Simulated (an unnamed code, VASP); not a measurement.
**Cross-check of H23C11 (amorphous polyisobutylene at 460 K) between VASP and the unnamed code**

Aim: how closely do two programs agree when they are given the same cell, functional and k mesh? Of the first pair: The structure shown is the start of the unnamed-code relaxation below; VASP solves that cell, so the two are compared at the walk's first step.

Main program and level: unnamed code; plane waves, with VASP 6.6.1 beside it; LDA.

### Step 1. Set-up

The cell holds 136 atoms: 44 C and 92 H. Cell: a = 10.238 Å, b = 10.303 Å, c = 10.237 Å, α = 89.2°, β = 93.4°, γ = 92.1°. As first built, before any earlier steps moved the atoms or strained the cell (in the runner's words): 2 polyisobutylene chains of 5 units placed at random, at 0.803 g/cm^3; overlaps pushed apart, then 20 ps at 800 K with MMFF94 bonds, angles, torsions, charges and radii (Halgren, J. Comput. Chem. 17, 490 (1996)) in harmonic and 12-6 forms; charges of ions scaled by 0.8. Snapshot after 30 ps at 460 K and fixed volume.

### Step 2. The unnamed code: relaxation, LDA

The unnamed code runs on its default PAW (the set named soft_2) files.

The two programs are compared at the cell with which this relaxation starts, whose forces are those of its first step.

Input file input.yaml:

```yaml
crystal:
  lattice:
    - [10.23206, -0.18729, -0.30185]
    - [-0.1866, 10.30062, 0.06978]
    - [-0.30115, 0.06676, 10.23267]
  atoms:
    - { symbol: C, position: [0.78476, 0.66019, 0.96458] }
    - { symbol: C, position: [0.91509, 0.73605, 0.97441] }
    - { symbol: C, position: [0.98951, 0.73387, 0.1084] }
    - { symbol: C, position: [0.9035, 0.78745, 0.20882] }
    - { symbol: C, position: [0.11046, 0.82482, 0.10344] }
    - { symbol: C, position: [0.02034, 0.59723, 0.15705] }
    - { symbol: C, position: [0.11753, 0.51087, 0.09738] }
    - { symbol: C, position: [0.08943, 0.49082, 0.95133] }
    - { symbol: C, position: [0.25844, 0.56567, 0.11551] }
    - { symbol: C, position: [0.11827, 0.38016, 0.17272] }
    - { symbol: C, position: [0.99525, 0.29268, 0.19745] }
    - { symbol: C, position: [0.90645, 0.27816, 0.07401] }
    - { symbol: C, position: [0.04505, 0.15892, 0.23001] }
    - { symbol: C, position: [0.93195, 0.342, 0.3194] }
    - { symbol: C, position: [0.78951, 0.30828, 0.34871] }
    - { symbol: C, position: [0.69493, 0.36764, 0.24744] }
    - { symbol: C, position: [0.75668, 0.16292, 0.35371] }
    - { symbol: C, position: [0.75864, 0.37215, 0.47754] }
    - { symbol: C, position: [0.84278, 0.36763, 0.60607] }
    - { symbol: C, position: [0.96309, 0.46152, 0.60722] }
    - { symbol: C, position: [0.88411, 0.23288, 0.64314] }
    - { symbol: C, position: [0.75688, 0.41093, 0.71165] }
    - { symbol: H, position: [0.73789, 0.6669, 0.86497] }
    - { symbol: H, position: [0.71575, 0.69626, 0.03246] }
    - { symbol: H, position: [0.79425, 0.55574, 0.98627] }
    - { symbol: H, position: [0.89983, 0.83952, 0.94998] }
    - { symbol: H, position: [0.97823, 0.70334, 0.89919] }
    - { symbol: H, position: [0.95954, 0.80318, 0.30333] }
    - { symbol: H, position: [0.81805, 0.72094, 0.22724] }
    - { symbol: H, position: [0.86637, 0.88166, 0.17522] }
[... 100 atom lines left out ...]
    - { symbol: H, position: [0.79616, 0.72678, 0.64646] }
    - { symbol: H, position: [0.76678, 0.65896, 0.48713] }
    - { symbol: H, position: [0.84288, 0.8179, 0.5054] }
    - { symbol: H, position: [0.67021, 0.91951, 0.70932] }
    - { symbol: H, position: [0.56287, 0.99408, 0.59117] }
    - { symbol: H, position: [0.73272, 0.99399, 0.56603] }
kpoints:
  mp_grid: { grid: [1, 1, 1] }
hamiltonian:
  xc: lda
scf:
  occupations: { method: fixed }
output:
  forces: true
  eigenvalues: true
  stress: true
relax:
  f_tol: 0.05
  max_steps: 70
```

On the command line:

```
$ dft run input.yaml --threads 4 --pin off --max-ram 8192MiB --backend cpu --events-out ev --progress --plain --runs-dir out
```

Numbers of over 12 decimals in the logs are rounded to 6 here.

Output:

```text
Warning: output.stress: scf.convergence.dr2_threshold = 1e-7 eV (the SCF's general default) is looser than the 1.08e-8 eV advised for a printed stress (1e-10 eV for each atom of the cell: 136, of which 108 are counted). What an SCF threshold leaves in a stress goes as its square root, and in the free energy as the threshold itself, and one threshold admits the most on a small cell: [figures from the program's tests c [...]
Engine: dft, x86_64-unknown-linux-gnu
Pseudopotentials: kind: paw
Pseudopotential: C, paw, valence charge 4, recommended cutoff 420 eV (normal), C.paw
Pseudopotential: H, paw, valence charge 1, recommended cutoff 420 eV (normal), H.paw
Functional definition: SPW92
  exchange = slater_x
  correlation = pw_c
Crystal: 136 atoms, lattice volume = 1077.154 Å³
Basis set: ecut = 420 eV, 21015 PW (Γ)
Bands: 270, of which v1, the nominal top of the filled ones, is band 134 counted from 1 (133 counted from 0)
Symmetry: 1 space group operations
Space group: P1 (ITA 1), of the structure as read, at distance tolerance 1.0e-4 Å
k-points: 1
Non-local potential: C, projectors of the file, l = 0: 2, l = 1: 2, l = 2: 1
Non-local potential: H, projectors of the file, l = 0: 2, l = 1: 1
PAW form: soft (Blöchl's): semilocal exchange-correlation on the pseudo side does not see the compensation charge
PAW frozen core: C, regenerated for the run's functional, and the local potential with it (the file was generated under x = pbe(κ = 0.804, μ = 0.219515), c = pbe(β = 0.066725))
PAW one-centre angular grid: C, 110 points (default); XC on 64 Gauss nodes
PAW one-centre angular grid: H, 110 points (default); XC on 64 Gauss nodes
Initial density: superposition of atomic densities (neutral atoms: chi_scale 0, normalization atom), corrected by the library's trained network
Initial wavefunctions: pseudopotential atomic-orbital guess
Functional: x = slater, c = lda
SCF iter   1: F=—  HF=-12145.594657 eV  |F-HF|=—  |Δ(HF+E_count)|=         —  Δρ=9.34e-3  dr2=6.14e-1  ethr=1.77e-3  ⟨swp⟩=4.0  Hψ=918  notcnv=0  defer=132
preconditioner: auto → Resta (q_TF=auto, 2.164 Å⁻¹)  ε∞=2.4  [insulator: Δε(μ)=5.098 eV  Ē_g=15.581 eV  n_scr=180 (ndim 8)  ℏωp=18.5 eV  f_vac=0.166  ε∞_Penn≈2.4]
SCF iter   2: F=—  HF=-12145.433967 eV  |F-HF|=—  |Δ(HF+E_count)|=   1.61e-1  Δρ=4.31e-3  dr2=1.26e-1  ethr=2.29e-4  ⟨swp⟩=2.0  Hψ=313  notcnv=0  defer=134
SCF iter   3: F=—  HF=-12145.400644 eV  |F-HF|=—  |Δ(HF+E_count)|=   3.33e-2  Δρ=9.73e-4  dr2=8.97e-3  ethr=4.70e-5  ⟨swp⟩=2.0  Hψ=244  notcnv=0  defer=134
SCF iter   4: F=—  HF=-12145.400429 eV  |F-HF|=—  |Δ(HF+E_count)|=   2.15e-4  Δρ=2.33e-4  dr2=5.27e-4  ethr=3.35e-6  ⟨swp⟩=2.0  Hψ=406  notcnv=0  defer=134
SCF iter   5: F=—  HF=-12145.400786 eV  |F-HF|=—  |Δ(HF+E_count)|=   3.58e-4  Δρ=6.88e-5  dr2=8.06e-5  ethr=1.97e-7  ⟨swp⟩=2.0  Hψ=248  notcnv=0  defer=134
SCF iter   6: F=-12145.400837 eV  HF=-12145.400825 eV  |F-HF|=1.18e-5  |Δ(HF+E_count)|=   3.88e-5  Δρ=1.82e-5  dr2=7.97e-6  ethr=2.33e-8  ⟨swp⟩=17.0  Hψ=1906  notcnv=0
SCF 1 converged in 6 iterations: F = -12145.400837 eV  dr2 = 7.97e-6
  greatest PAW one-centre occupation: 0.656 electrons in one spin orbital (limit 2), on the C atom at site 88 (counted from 0), in its partial waves of l = 0
relax step   1: F+E_penalty+E_count = -12145.40083710 eV  Δ(F+E_penalty+E_count) = +0.000e0 eV  max|allowed force component| = 3.274e-1 eV/Å  Δτ_max = 0.0000 Å  (6 SCF iters, dr2 threshold 6.25e-5 eV, accepted)
Initial density: handed on by an earlier stage of this run
Initial wavefunctions: those handed on with the density
iter 1 solved again at ethr=1.39e-4 eV; its pass at ethr=3.10e-3 eV (dr2=3.72e-1 eV) is discarded
SCF iter   1: F=—  HF=-12145.609566 eV  |F-HF|=—  |Δ(HF+E_count)|=         —  Δρ=8.40e-3  dr2=3.81e-1  ethr=1.39e-4  ⟨swp⟩=2.0  Hψ=766  notcnv=0  defer=134
preconditioner: auto → Resta (q_TF=auto, 2.164 Å⁻¹)  ε∞=2.4  [insulator: Δε(μ)=5.110 eV  Ē_g=15.600 eV  n_scr=180 (ndim 8)  ℏωp=18.5 eV  f_vac=0.161  ε∞_Penn≈2.4]
[...]
- { symbol: H, position: [0.864911, 0.883877, 0.175591] }
    - { symbol: H, position: [0.171876, 0.815693, 0.196303] }
    - { symbol: H, position: [0.169002, 0.801576, 0.022453] }
    - { symbol: H, position: [0.080432, 0.924930, 0.093772] }
    - { symbol: H, position: [0.924741, 0.542439, 0.157024] }
    - { symbol: H, position: [0.051751, 0.606570, 0.262840] }
    - { symbol: H, position: [0.144092, 0.406414, 0.918915] }
    - { symbol: H, position: [0.122960, 0.575374, 0.896233] }
    - { symbol: H, position: [0.985518, 0.470167, 0.924476] }
    - { symbol: H, position: [0.283482, 0.587287, 0.219570] }
    - { symbol: H, position: [0.325813, 0.487662, 0.088794] }
    - { symbol: H, position: [0.276332, 0.648679, 0.055530] }
    - { symbol: H, position: [0.168743, 0.396723, 0.271214] }
    - { symbol: H, position: [0.186334, 0.317825, 0.122276] }
    - { symbol: H, position: [0.858909, 0.370139, 0.044678] }
    - { symbol: H, position: [0.830946, 0.203247, 0.084219] }
    - { symbol: H, position: [0.966189, 0.251728, 0.992135] }
    - { symbol: H, position: [0.967973, 0.088672, 0.256513] }
    - { symbol: H, position: [0.121264, 0.161790, 0.312254] }
    - { symbol: H, position: [0.092656, 0.118535, 0.144679] }
    - { symbol: H, position: [0.993963, 0.306450, 0.403312] }
    - { symbol: H, position: [0.943255, 0.448501, 0.323438] }
    - { symbol: H, position: [0.719687, 0.473423, 0.230383] }
    - { symbol: H, position: [0.690357, 0.320392, 0.152928] }
[...]
- { symbol: C, position: [0.614482, 0.943284, 0.977031] }
    - { symbol: C, position: [0.590708, 0.086775, 0.971781] }
    - { symbol: C, position: [0.447287, 0.125209, 0.959920] }
    - { symbol: C, position: [0.447595, 0.271783, 0.970071] }
    - { symbol: C, position: [0.379650, 0.066353, 0.076259] }
    - { symbol: C, position: [0.388689, 0.073029, 0.828480] }
    - { symbol: C, position: [0.257991, 0.115802, 0.765265] }
    - { symbol: C, position: [0.150517, 0.102837, 0.861224] }
    - { symbol: C, position: [0.265787, 0.256255, 0.716690] }
    - { symbol: C, position: [0.219896, 0.039890, 0.638698] }
    - { symbol: C, position: [0.213032, 0.891055, 0.623476] }
    - { symbol: C, position: [0.128270, 0.867160, 0.498599] }
    - { symbol: C, position: [0.146118, 0.825158, 0.735928] }
    - { symbol: C, position: [0.352593, 0.846926, 0.608324] }
    - { symbol: C, position: [0.390800, 0.709103, 0.577754] }
    - { symbol: C, position: [0.342182, 0.607907, 0.674810] }
    - { symbol: C, position: [0.343402, 0.665062, 0.441502] }
    - { symbol: C, position: [0.541257, 0.706328, 0.592955] }
    - { symbol: C, position: [0.634217, 0.806720, 0.530830] }
    - { symbol: C, position: [0.600583, 0.832699, 0.386786] }
    - { symbol: C, position: [0.768601, 0.748709, 0.543097] }
    - { symbol: C, position: [0.647611, 0.934692, 0.603267] }
[...]
- { symbol: H, position: [0.508820, 0.884852, 0.370292] }
    - { symbol: H, position: [0.590133, 0.741605, 0.331094] }
    - { symbol: H, position: [0.797905, 0.725750, 0.646243] }
    - { symbol: H, position: [0.769979, 0.658202, 0.486981] }
    - { symbol: H, position: [0.843460, 0.816834, 0.505338] }
    - { symbol: H, position: [0.668237, 0.918469, 0.709211] }
    - { symbol: H, position: [0.560396, 0.993829, 0.590686] }
    - { symbol: H, position: [0.730451, 0.992939, 0.566396] }
```

Run time: 23 s. Hardware: 4 threads of Intel Xeon Platinum 8259CL at 2.50GHz (Skylake/Cascade Lake), shared host; peak memory 1.1 GiB.

### Step 3. VASP: single point, LDA, start cell, pair 1

The same cell, functional (in two slightly different forms) and mesh now go to VASP, with its own data sets.

Lines of VASP's logs that name or quote its potential files are left out.

Input file INCAR:

```
SYSTEM = H23C11
PREC = Accurate
ENCUT = 520
EDIFF = 1E-06
NELM = 120
ISMEAR = 0
SIGMA = 0.01
LREAL = Auto
ALGO = Normal
GGA = CA
NBANDS = 229
LORBIT = 11
LWAVE = .FALSE.
LCHARG = .FALSE.
ISIF = 2
LASPH = .TRUE.
GGA_COMPAT = .FALSE.
EFERMI = MIDGAP
```

Input file POSCAR:

```
H23C11
1.0
   10.2320600000     -0.1872900000     -0.3018500000
   -0.1866000000     10.3006200000      0.0697800000
   -0.3011500000      0.0667600000     10.2326700000
C H
44 92
Direct
    0.7847563896      0.6601915013      0.9645782140
    0.9150934558      0.7360465639      0.9744142663
    0.9895058153      0.7338672891      0.1083952742
    0.9034957800      0.7874453180      0.2088186433
    0.1104629380      0.8248224690      0.1034419292
    0.0203418662      0.5972286143      0.1570524193
    0.1175280480      0.5108732229      0.0973770392
    0.0894326104      0.4908189064      0.9513299940
    0.2584366609      0.5656738537      0.1155061567
    0.1182706822      0.3801635459      0.1727185762
    0.9952517257      0.2926832795      0.1974453680
    0.9064540696      0.2781608277      0.0740083574
    0.0450468290      0.1589206677      0.2300091668
    0.9319536433      0.3420009916      0.3194029885
    0.7895124111      0.3082812596      0.3487068825
    0.6949255108      0.3676412935      0.2474436541
    0.7566826497      0.1629227333      0.3537137335
    0.7586405289      0.3721528509      0.4775417186
    0.8427841444      0.3676267674      0.6060726475
    0.9630890078      0.4615196747      0.6072221203
    0.8841071192      0.2328838984      0.6431378219
    0.7568752913      0.4109311250      0.7116508236
    0.6132862116      0.9446092979      0.9766469168
    0.5909729203      0.0879499629      0.9728006500
    0.4480341020      0.1252322305      0.9607952166
    0.4499069679      0.2717295535      0.9718424546
    0.3791830841      0.0649394958      0.0763950109
    0.3892314320      0.0732822446      0.8290383519
    0.2595931089      0.1156847210      0.7653511449
    0.1511315131      0.1026988757      0.8604452914
[... 100 atom lines left out ...]
    0.7961640112      0.7267772149      0.6464595841
    0.7667822421      0.6589593295      0.4871329807
    0.8428821746      0.8179044722      0.5053960120
    0.6702065009      0.9195144339      0.7093200616
    0.5628706302      0.9940812892      0.5911688257
    0.7327204276      0.9939928823      0.5660312350
```

Input file KPOINTS:

```
Automatic mesh
0
Gamma
1 1 1
0 0 0
```

Potentials, in the order of the species: C and H (LDA family, release 64).

On the command line:

```
$ export OMP_NUM_THREADS=4
$ mpirun -np 1 vasp_gam
```

Output:

```text
[banner, memory and clock lines left out]
running    1 mpi-ranks, on    1 nodes
[...]
Offloading initialized ...    1 GPUs detected
[...]
LDA part: xc-table for (Slater(with rela. corr.)+CA(PZ))
 , standard interpolation
 POSCAR, INCAR and KPOINTS ok, starting setup
[...]
entering main loop
       N       E                     dE             d eps       ncg     rms          rms(c)
DAV:   1     0.143779924440E+04    0.14378E+04   -0.13435E+05   466   0.108E+03
DAV:   2    -0.678295117725E+03   -0.21161E+04   -0.19966E+04   575   0.248E+02
DAV:   3    -0.863310907601E+03   -0.18502E+03   -0.18333E+03   596   0.728E+01
DAV:   4    -0.868018755083E+03   -0.47078E+01   -0.46946E+01   596   0.134E+01
[...]
DAV:  16    -0.783134511050E+03   -0.97335E-05   -0.19622E-05   548   0.160E-02    0.101E-02
DAV:  17    -0.783134512292E+03   -0.12413E-05   -0.20046E-05   588   0.125E-02    0.464E-03
DAV:  18    -0.783134513151E+03   -0.85939E-06   -0.70435E-06   572   0.570E-03
   1 F= -.78313451E+03 E0= -.78313451E+03  d E =0.000000E+00
```

Parts of OUTCAR (step 3):

```text
  FREE ENERGIE OF THE ION-ELECTRON SYSTEM (eV)
  ---------------------------------------------------
  free  energy   TOTEN  =      -783.1345131509 eV

  energy  without entropy=     -783.1345131509  energy(sigma->0) =     -783.13451315
```

The run ends at a pressure of 0.20 GPa, with forces up to 0.40 eV/Å.

(Continued in part 2 of 2.)

[Lines on the potential files, build, host, timing and source positions are cut from VASP's logs without a mark.]

[Logs are printed without paths, hosts, clocks, repeated set-up lines and the standing remarks that a program may print on its own settings, such as how far it seeks lower states.]

[Hosts, paths, dates, database ids (printed as entryN), source tags and the programs' standing remarks are cut or masked in the printed files.]

[VASP runs that did not converge can be left out without a line of their own.]

[The MMFF94 radii named for the starting cell were scaled by 0.96; in molecules described by MMFF94, hydrogen bound to N, O or S took a small fixed 12-6 site in their place.]
